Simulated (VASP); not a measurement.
# AgAu (R-3m) in VASP: single point with PBEsol

Aim: the single point of AgAu with PBEsol.

Everything below comes from runs of VASP 6.6.1. Logs are shortened: lines on timing, memory, paths and dates and some standing lists are left out, and cuts for length are marked.

### Step 1. The cell of the first run

The structure is trigonal, space group R-3m (No. 166). The conventional cell has a = 2.915 Å, b = 2.915 Å, c = 14.192 Å, α = 90.00°, β = 90.00°, γ = 120.00°. Within 3.8 Å of Ag (site symmetry -3m) lie 6 Au at 2.90 Å and 6 Ag at 2.92 Å. Within 3.8 Å of Au (site symmetry -3m) lie 6 Ag at 2.90 Å and 6 Au at 2.92 Å.

### Step 2. Single point, PBEsol

File INCAR:

```
SYSTEM = AgAu
ALGO = Normal
EDIFF = 1E-6
ENCUT = 500
GGA = PS
GGA_COMPAT = .False.
ISIF = 2
ISMEAR = -1
LASPH = .True.
LCHARG = .False.
LREAL = .False.
LWAVE = .False.
NBANDS = 18
NELM = 120
PREC = Accurate
SIGMA = 0.1
```

File KPOINTS:

```
k-points
0
Gamma
  9 9 9
  0 0 0
```

File POSCAR:

```
AgAu
1.0
    1.4575878700      0.8415387500      4.7306410800
   -1.4575878700      0.8415387500      4.7306410800
    0.0000000000     -1.6830774900      4.7306410800
Ag Au
1 1
Direct
    0.0000000000      0.0000000000      0.0000000000
    0.5000000000      0.5000000000      0.5000000000
```

Potentials or basis: VASP PAW PBE potentials, release 64 (Ag, Au).

Run with:

```
$ cat potpaw_PBE.64/Ag/POTCAR potpaw_PBE.64/Au/POTCAR > POTCAR
$ mpirun -np 1 vasp_std > vasp.out
```

OUTCAR:

```text
SYSTEM = AgAu
   EDIFF = 1E-6
   ENCUT = 500
   GGA = PS
   ISIF = 2
   ISMEAR = -1
   LASPH = .True.
   LREAL = .False.
   NELM = 120
   PREC = Accurate

 ion  position               nearest neighbor table
   1  0.000  0.000  0.000-   2 2.90   2 2.90   2 2.90   2 2.90   2 2.90   2 2.90
   2  0.500  0.500  0.500-   1 2.90   1 2.90   1 2.90   1 2.90   1 2.90   1 2.90

  LATTYP: Found a trigonal (rhomboedric) cell.
 ALAT       =     5.0211268550
 COS(alpha) =     0.8314622865

  Lattice vectors:

 A1 = (   1.4575878700,   0.8415387500,   4.7306410800)
 A2 = (  -1.4575878700,   0.8415387500,   4.7306410800)
 A3 = (   0.0000000000,  -1.6830774900,   4.7306410800)

Analysis of symmetry for initial positions (statically):
=====================================================================
 Subroutine PRICEL returns:
 Original cell was already a primitive cell.

 Routine SETGRP: Setting up the symmetry group for a
 trigonal (rhombohedral) supercell.

 Subroutine GETGRP returns: Found 12 space group operations
 (whereof 12 operations were pure point group operations)
 out of a pool of 12 trial point group operations.

The static configuration has the point symmetry D_3d.

Analysis of symmetry for dynamics (positions and initial velocities):
=====================================================================
 Subroutine PRICEL returns:
 Original cell was already a primitive cell.

 Routine SETGRP: Setting up the symmetry group for a
 trigonal (rhombohedral) supercell.

 Subroutine GETGRP returns: Found 12 space group operations
 (whereof 12 operations were pure point group operations)
 out of a pool of 12 trial point group operations.

The dynamic configuration has the point symmetry D_3d.

 Subroutine INISYM returns: Found 12 space group operations
 (whereof 12 operations are pure point group operations),
 and found     1 'primitive' translations

----------------------------------------------------------------------------------------

                                     Primitive cell

  volume of cell :      34.8161

  direct lattice vectors                    reciprocal lattice vectors
     1.457587870  0.841538750  4.730641080     0.343032492  0.198049902  0.070462613
    -1.457587870  0.841538750  4.730641080    -0.343032492  0.198049902  0.070462613
     0.000000000 -1.683077490  4.730641080     0.000000000 -0.396099805  0.070462614

  length of vectors
     5.021126855  5.021126855  5.021126852     0.402318325  0.402318325  0.402318326

  position of ions in fractional coordinates (direct lattice)
     0.000000000  0.000000000  0.000000000
     0.500000000  0.500000000  0.500000000

  ion indices of the primitive-cell ions
   primitive index   ion index
                 1           1
                 2           2

----------------------------------------------------------------------------------------

 KPOINTS: k-points

Automatic generation of k-mesh.
 Grid dimensions read from file:
 generate k-points for:    9    9    9

 Generating k-lattice:

  Cartesian coordinates                     Fractional coordinates (reciprocal lattice)
     0.038114721  0.022005545  0.007829179     0.111111111 -0.000000000  0.000000000
    -0.038114721  0.022005545  0.007829179    -0.000000000  0.111111111  0.000000000
     0.000000000 -0.044011089  0.007829179     0.000000000  0.000000000  0.111111111

  Length of vectors
     0.044702036  0.044702036  0.044702036

  Shift w.r.t. Gamma in fractional coordinates (k-lattice)
     0.000000000  0.000000000  0.000000000

 Subroutine IBZKPT returns following result:
 ===========================================

 Found     85 irreducible k-points:

 Following reciprocal coordinates:
            Coordinates               Weight
  0.000000  0.000000  0.000000      1.000000
  0.111111 -0.000000 -0.000000      6.000000
  0.222222  0.000000 -0.000000      6.000000
  0.333333 -0.000000 -0.000000      6.000000
  0.444444  0.000000 -0.000000      6.000000
  0.111111  0.111111 -0.000000      6.000000
[... 16 lines left out ...]
 -0.333333  0.333333  0.000000      6.000000
  0.444444  0.444444 -0.000000      6.000000
 [... further k-points ...]
   k-points           NKPTS =     85   k-points in BZ     NKDIM =     85   number of bands    NBANDS=     18
   number of dos      NEDOS =    301   number of ions     NIONS =      2
   total plane-waves  NPLWV =  64000
   dimension x,y,z NGX =    40 NGY =   40 NGZ =   40
   dimension x,y,z NGXF=    80 NGYF=   80 NGZF=   80
   ions per type =               1   1
   NGX,Y,Z   is equivalent  to a cutoff of  13.24, 13.24, 13.24 a.u.
   NGXF,Y,Z  is equivalent  to a cutoff of  26.49, 26.49, 26.49 a.u.
 SYSTEM =  AgAu
   PREC   = accura    normal or accurate (medium, high low for compatibility)
   ISTART =      0    job   : 0-new  1-cont  2-samecut
   ICHARG =      2    charge: 1-file 2-atom 10-const
   ISPIN  =      1    spin polarized calculation?
   LNONCOLLINEAR =      F non collinear calculations
   LSORBIT =      F    spin-orbit coupling
   LASPH  =      T    aspherical Exc in radial PAW
   ENCUT  =  500.0 eV  36.75 Ry    6.06 a.u.   9.15  9.15  9.15*2*pi/ulx,y,z
   NELM   =    120;   NELMIN=  2; NELMDL= -5     # of ELM steps
   EDIFF  = 0.1E-05   stopping-criterion for ELM
   LREAL  =      F    real-space projection
   EDIFFG = 0.1E-04   stopping-criterion for IOM
   NSW    =      0    number of steps for IOM
   IBRION =     -1    ionic relax: 0-MD 1-quasi-New 2-CG
   NFREE  =      0    steps in history (QN), initial steepest desc. (CG)
   ISIF   =      2    stress and relaxation
   ISYM   =      2    0-nonsym 1-usesym 2-fastsym
   POTIM  = 0.5000    time-step for ionic-motion
   TEBEG  =    0.0;   TEEND  =   0.0 temperature during run
   PSTRESS=    0.0 pullay stress
   NELECT =      22.0000    total number of electrons
   NUPDOWN=      -1.0000    fix difference up-down
   EMIN   =  10.00;   EMAX   =-10.00  energy-range for DOS
   EFERMI =   0.00;   METHOD = LEGACY
   ISMEAR =    -1;   SIGMA  =   0.10  broadening in eV -4-tet -1-fermi 0-gaus
   EFERMI_NEDOS =   21; number of points for ismear=-14 and -15
   IALGO  =     38    algorithm
   IMIX   =      4    mixing-type and parameters
     AMIX     =   0.40;   BMIX     =  1.00
     AMIX_MAG =   1.60;   BMIX_MAG =  1.00
  volume/ion in A,a.u.               =      17.41       117.48
  Fermi-wavevector in a.u.,A,eV,Ry     =   1.404825  2.654735 26.851566  1.973534
  Thomas-Fermi vector in A             =   2.527348
   LORBIT       =      0    0 simple, 1 ext, 2 COOP (PROOUT), +10 PAW based schemes
   GGA     = PS    functional components
   LHFCALC =     F    Hartree Fock is set to
   AEXX    =    0.0000 exact exchange contribution
   IVDW    =     0    specifies the selected vdW correction
   LEPSILON=     F    determine dielectric tensor
   LRPA    =     F    only Hartree local field effects (RPA)
 non-spin polarized calculation
  energy-cutoff  :      500.00
  volume of cell :       34.82
 maximum number of plane-waves:       905
 NGX is ok and might be reduce to    40
   NGX = 19   NGY = 19   NGZ = 19

 number of electron      22.0000001 magnetization

 Free energy of the ion-electron system (eV)
  ---------------------------------------------------
  ext. energy  EPLUGINS =         0.00000000
  ---------------------------------------------------
  free energy    TOTEN  =        -7.33508079 eV

  energy without entropy =       -7.32487082  energy(sigma->0) =       -7.32997580

 E-fermi :   8.4795     XC(G=0): -12.5243

 val. band max:        8.2344449682   @ k =   0.3333   0.2222   0.1111
 cond. band min:       8.5255393036   @ k =   0.4444   0.3333   0.1111
 fundamental gap:      0.2910943354
 Fermi energy:         8.4795347069

 k-point     1 :       0.0000    0.0000    0.0000
  band No.  band energies     occupation
      1      -0.4060      2.00000
      2       1.8833      2.00000
      3       3.7115      2.00000
      4       3.7115      2.00000
      5       3.8337      2.00000
      6       3.8337      2.00000
[... 10 lines left out ...]
     17      25.6059      0.00000
     18      27.2699      0.00000

 k-point     2 :       0.1111   -0.0000   -0.0000
  band No.  band energies     occupation
      1      -0.0348      2.00000
      2       2.1273      2.00000
      3       3.5939      2.00000
      4       3.6835      2.00000
      5       3.8587      2.00000
      6       3.9582      2.00000
[... 10 lines left out ...]
     17      25.0125      0.00000
     18      25.5237      0.00000

 k-point     3 :       0.2222    0.0000   -0.0000
  band No.  band energies     occupation
      1       0.9621      2.00000
      2       2.6540      2.00000
      3       3.3748      2.00000
      4       3.3793      2.00000
      5       4.1189      2.00000
      6       4.1658      2.00000
[... 10 lines left out ...]
     17      24.3617      0.00000
     18      24.7830      0.00000

 k-point     4 :       0.3333   -0.0000   -0.0000
  band No.  band energies     occupation
      1       2.0050      2.00000
      2       2.7161      2.00000
      3       3.2085      2.00000
      4       3.3452      2.00000
      5       3.9189      2.00000
      6       4.0682      2.00000
[... 10 lines left out ...]
     17      23.5815      0.00000
     18      23.8373      0.00000

 k-point     5 :       0.4444    0.0000   -0.0000
  band No.  band energies     occupation
      1       2.2349      2.00000
      2       2.6179      2.00000
      3       3.1375      2.00000
      4       3.1984      2.00000
      5       4.0564      2.00000
      6       4.2871      2.00000
[... 10 lines left out ...]
     17      21.5296      0.00000
     18      22.2578      0.00000

 k-point     6 :       0.1111    0.1111   -0.0000
  band No.  band energies     occupation
      1      -0.0078      2.00000
      2       2.1263      2.00000
      3       3.5997      2.00000
      4       3.7112      2.00000
      5       3.8516      2.00000
      6       3.9462      2.00000
[... 10 lines left out ...]
     17      24.5194      0.00000
     18      25.0866      0.00000

 k-point     7 :       0.2222    0.1111   -0.0000
  band No.  band energies     occupation
      1       0.7047      2.00000
      2       2.5417      2.00000
      3       3.3844      2.00000
      4       3.4777      2.00000
      5       4.0580      2.00000
      6       4.1431      2.00000
[... 10 lines left out ...]
     17      24.0719      0.00000
     18      25.9942      0.00000

 k-point     8 :       0.3333    0.1111   -0.0000
  band No.  band energies     occupation
      1       1.8443      2.00000
      2       3.0395      2.00000
      3       3.1510      2.00000
      4       3.2504      2.00000
      5       3.6316      2.00000
      6       3.9660      2.00000
[... 10 lines left out ...]
     17      21.7779      0.00000
     18      25.5117      0.00000
[... 229 lines left out ...]
     17      19.2724      0.00000
     18      25.4997      0.00000

 k-point    20 :       0.3333    0.3333   -0.0000
  band No.  band energies     occupation
      1       1.6617      2.00000
      2       2.2934      2.00000
      3       2.5693      2.00000
      4       3.8974      2.00000
      5       3.9586      2.00000
      6       4.7674      2.00000
[... 10 lines left out ...]
     17      23.7761      0.00000
     18      25.3978      0.00000

 k-point    21 :       0.4444    0.3333   -0.0000
  band No.  band energies     occupation
      1       1.9266      2.00000
      2       2.2779      2.00000
      3       2.4162      2.00000
      4       3.7230      2.00000
      5       4.0279      2.00000
      6       4.6871      2.00000
[... 10 lines left out ...]
     17      23.1256      0.00000
     18      24.5091      0.00000

 k-point    22 :      -0.4444    0.3333   -0.0000
  band No.  band energies     occupation
      1       2.3420      2.00000
      2       2.4673      2.00000
      3       2.7593      2.00000
      4       3.3833      2.00000
      5       4.1994      2.00000
      6       4.4348      2.00000
[... 10 lines left out ...]
     17      21.0432      0.00000
     18      22.1082      0.00000

 k-point    23 :      -0.3333    0.3333    0.0000
  band No.  band energies     occupation
      1       2.6379      2.00000
      2       3.0049      2.00000
      3       3.0217      2.00000
      4       3.3028      2.00000
      5       3.7656      2.00000
      6       4.0588      2.00000
[... 10 lines left out ...]
     17      19.5323      0.00000
     18      22.5467      0.00000

 k-point    24 :       0.4444    0.4444   -0.0000
  band No.  band energies     occupation
      1       1.6781      2.00000
      2       1.9991      2.00000
      3       2.1600      2.00000
      4       3.7690      2.00000
      5       3.8262      2.00000
      6       5.4630      2.00000
[... 10 lines left out ...]
     17      23.0992      0.00000
     18      25.4345      0.00000

 [... further k-points ...]

------------------------ aborting loop because EDIFF is reached ----------------------------------------

  FORCE on cell =-STRESS in cart. coord.  units (eV):
  Direction    XX          YY          ZZ          XY          YZ          ZX
  --------------------------------------------------------------------------------------
  -------------------------------------------------------------------------------------
  Total       -1.2263999     -1.2263999     -0.7485000     -0.0000000     -0.0000000      0.0000000
  in kB      -56.4368257    -56.4368253    -34.4446876     -0.0000000     -0.0000000      0.0000000
  external PRESSURE =     -49.1061129 kB  Pullay stress =       0.0000000 kB

 VOLUME and BASIS-vectors are now :
 -----------------------------------------------------------------------------
  energy-cutoff  :      500.00
  volume of cell :       34.82
      direct lattice vectors                 reciprocal lattice vectors
     1.457587870  0.841538750  4.730641080     0.343032492  0.198049902  0.070462613
    -1.457587870  0.841538750  4.730641080    -0.343032492  0.198049902  0.070462613
     0.000000000 -1.683077490  4.730641080     0.000000000 -0.396099805  0.070462614

 POSITION                                       TOTAL-FORCE (eV/Angst)
 -----------------------------------------------------------------------------------
      0.00000      0.00000      0.00000         0.000000     -0.000000      0.000000
      0.00000      0.00000      7.09596        -0.000000      0.000000     -0.000000
 -----------------------------------------------------------------------------------
    total drift:                               -0.000000     -0.000000     -0.000000

  FREE ENERGIE OF THE ION-ELECTRON SYSTEM (eV)
  ---------------------------------------------------
  free  energy   TOTEN  =        -7.3350807907 eV

  energy  without entropy=       -7.3248708177  energy(sigma->0) =       -7.32997580
```

It took 3.2 min on 1 thread of Intel Xeon 8481C, shared host; peak memory 0.27 GiB.

Results:

```yaml
Free_energy: -7.3351 eV
Pressure: -4.9 GPa
Band_gap_on_the_k_mesh: zero (bands 11 and 12 overlap by 5.25 eV)
```

Stress tensor (GPa, compression positive):
```
-5.64  0.00  0.00
 0.00 -5.64  0.00
 0.00  0.00 -3.44
```

Caveat: the cell stands under tension; the PAW data sets were made with another functional, which shifts forces and pressure a little; spin-orbit coupling is left out, which moves the levels of the heavy elements.

The gap in the log of VASP goes by the Fermi energy; the results here count the filled bands.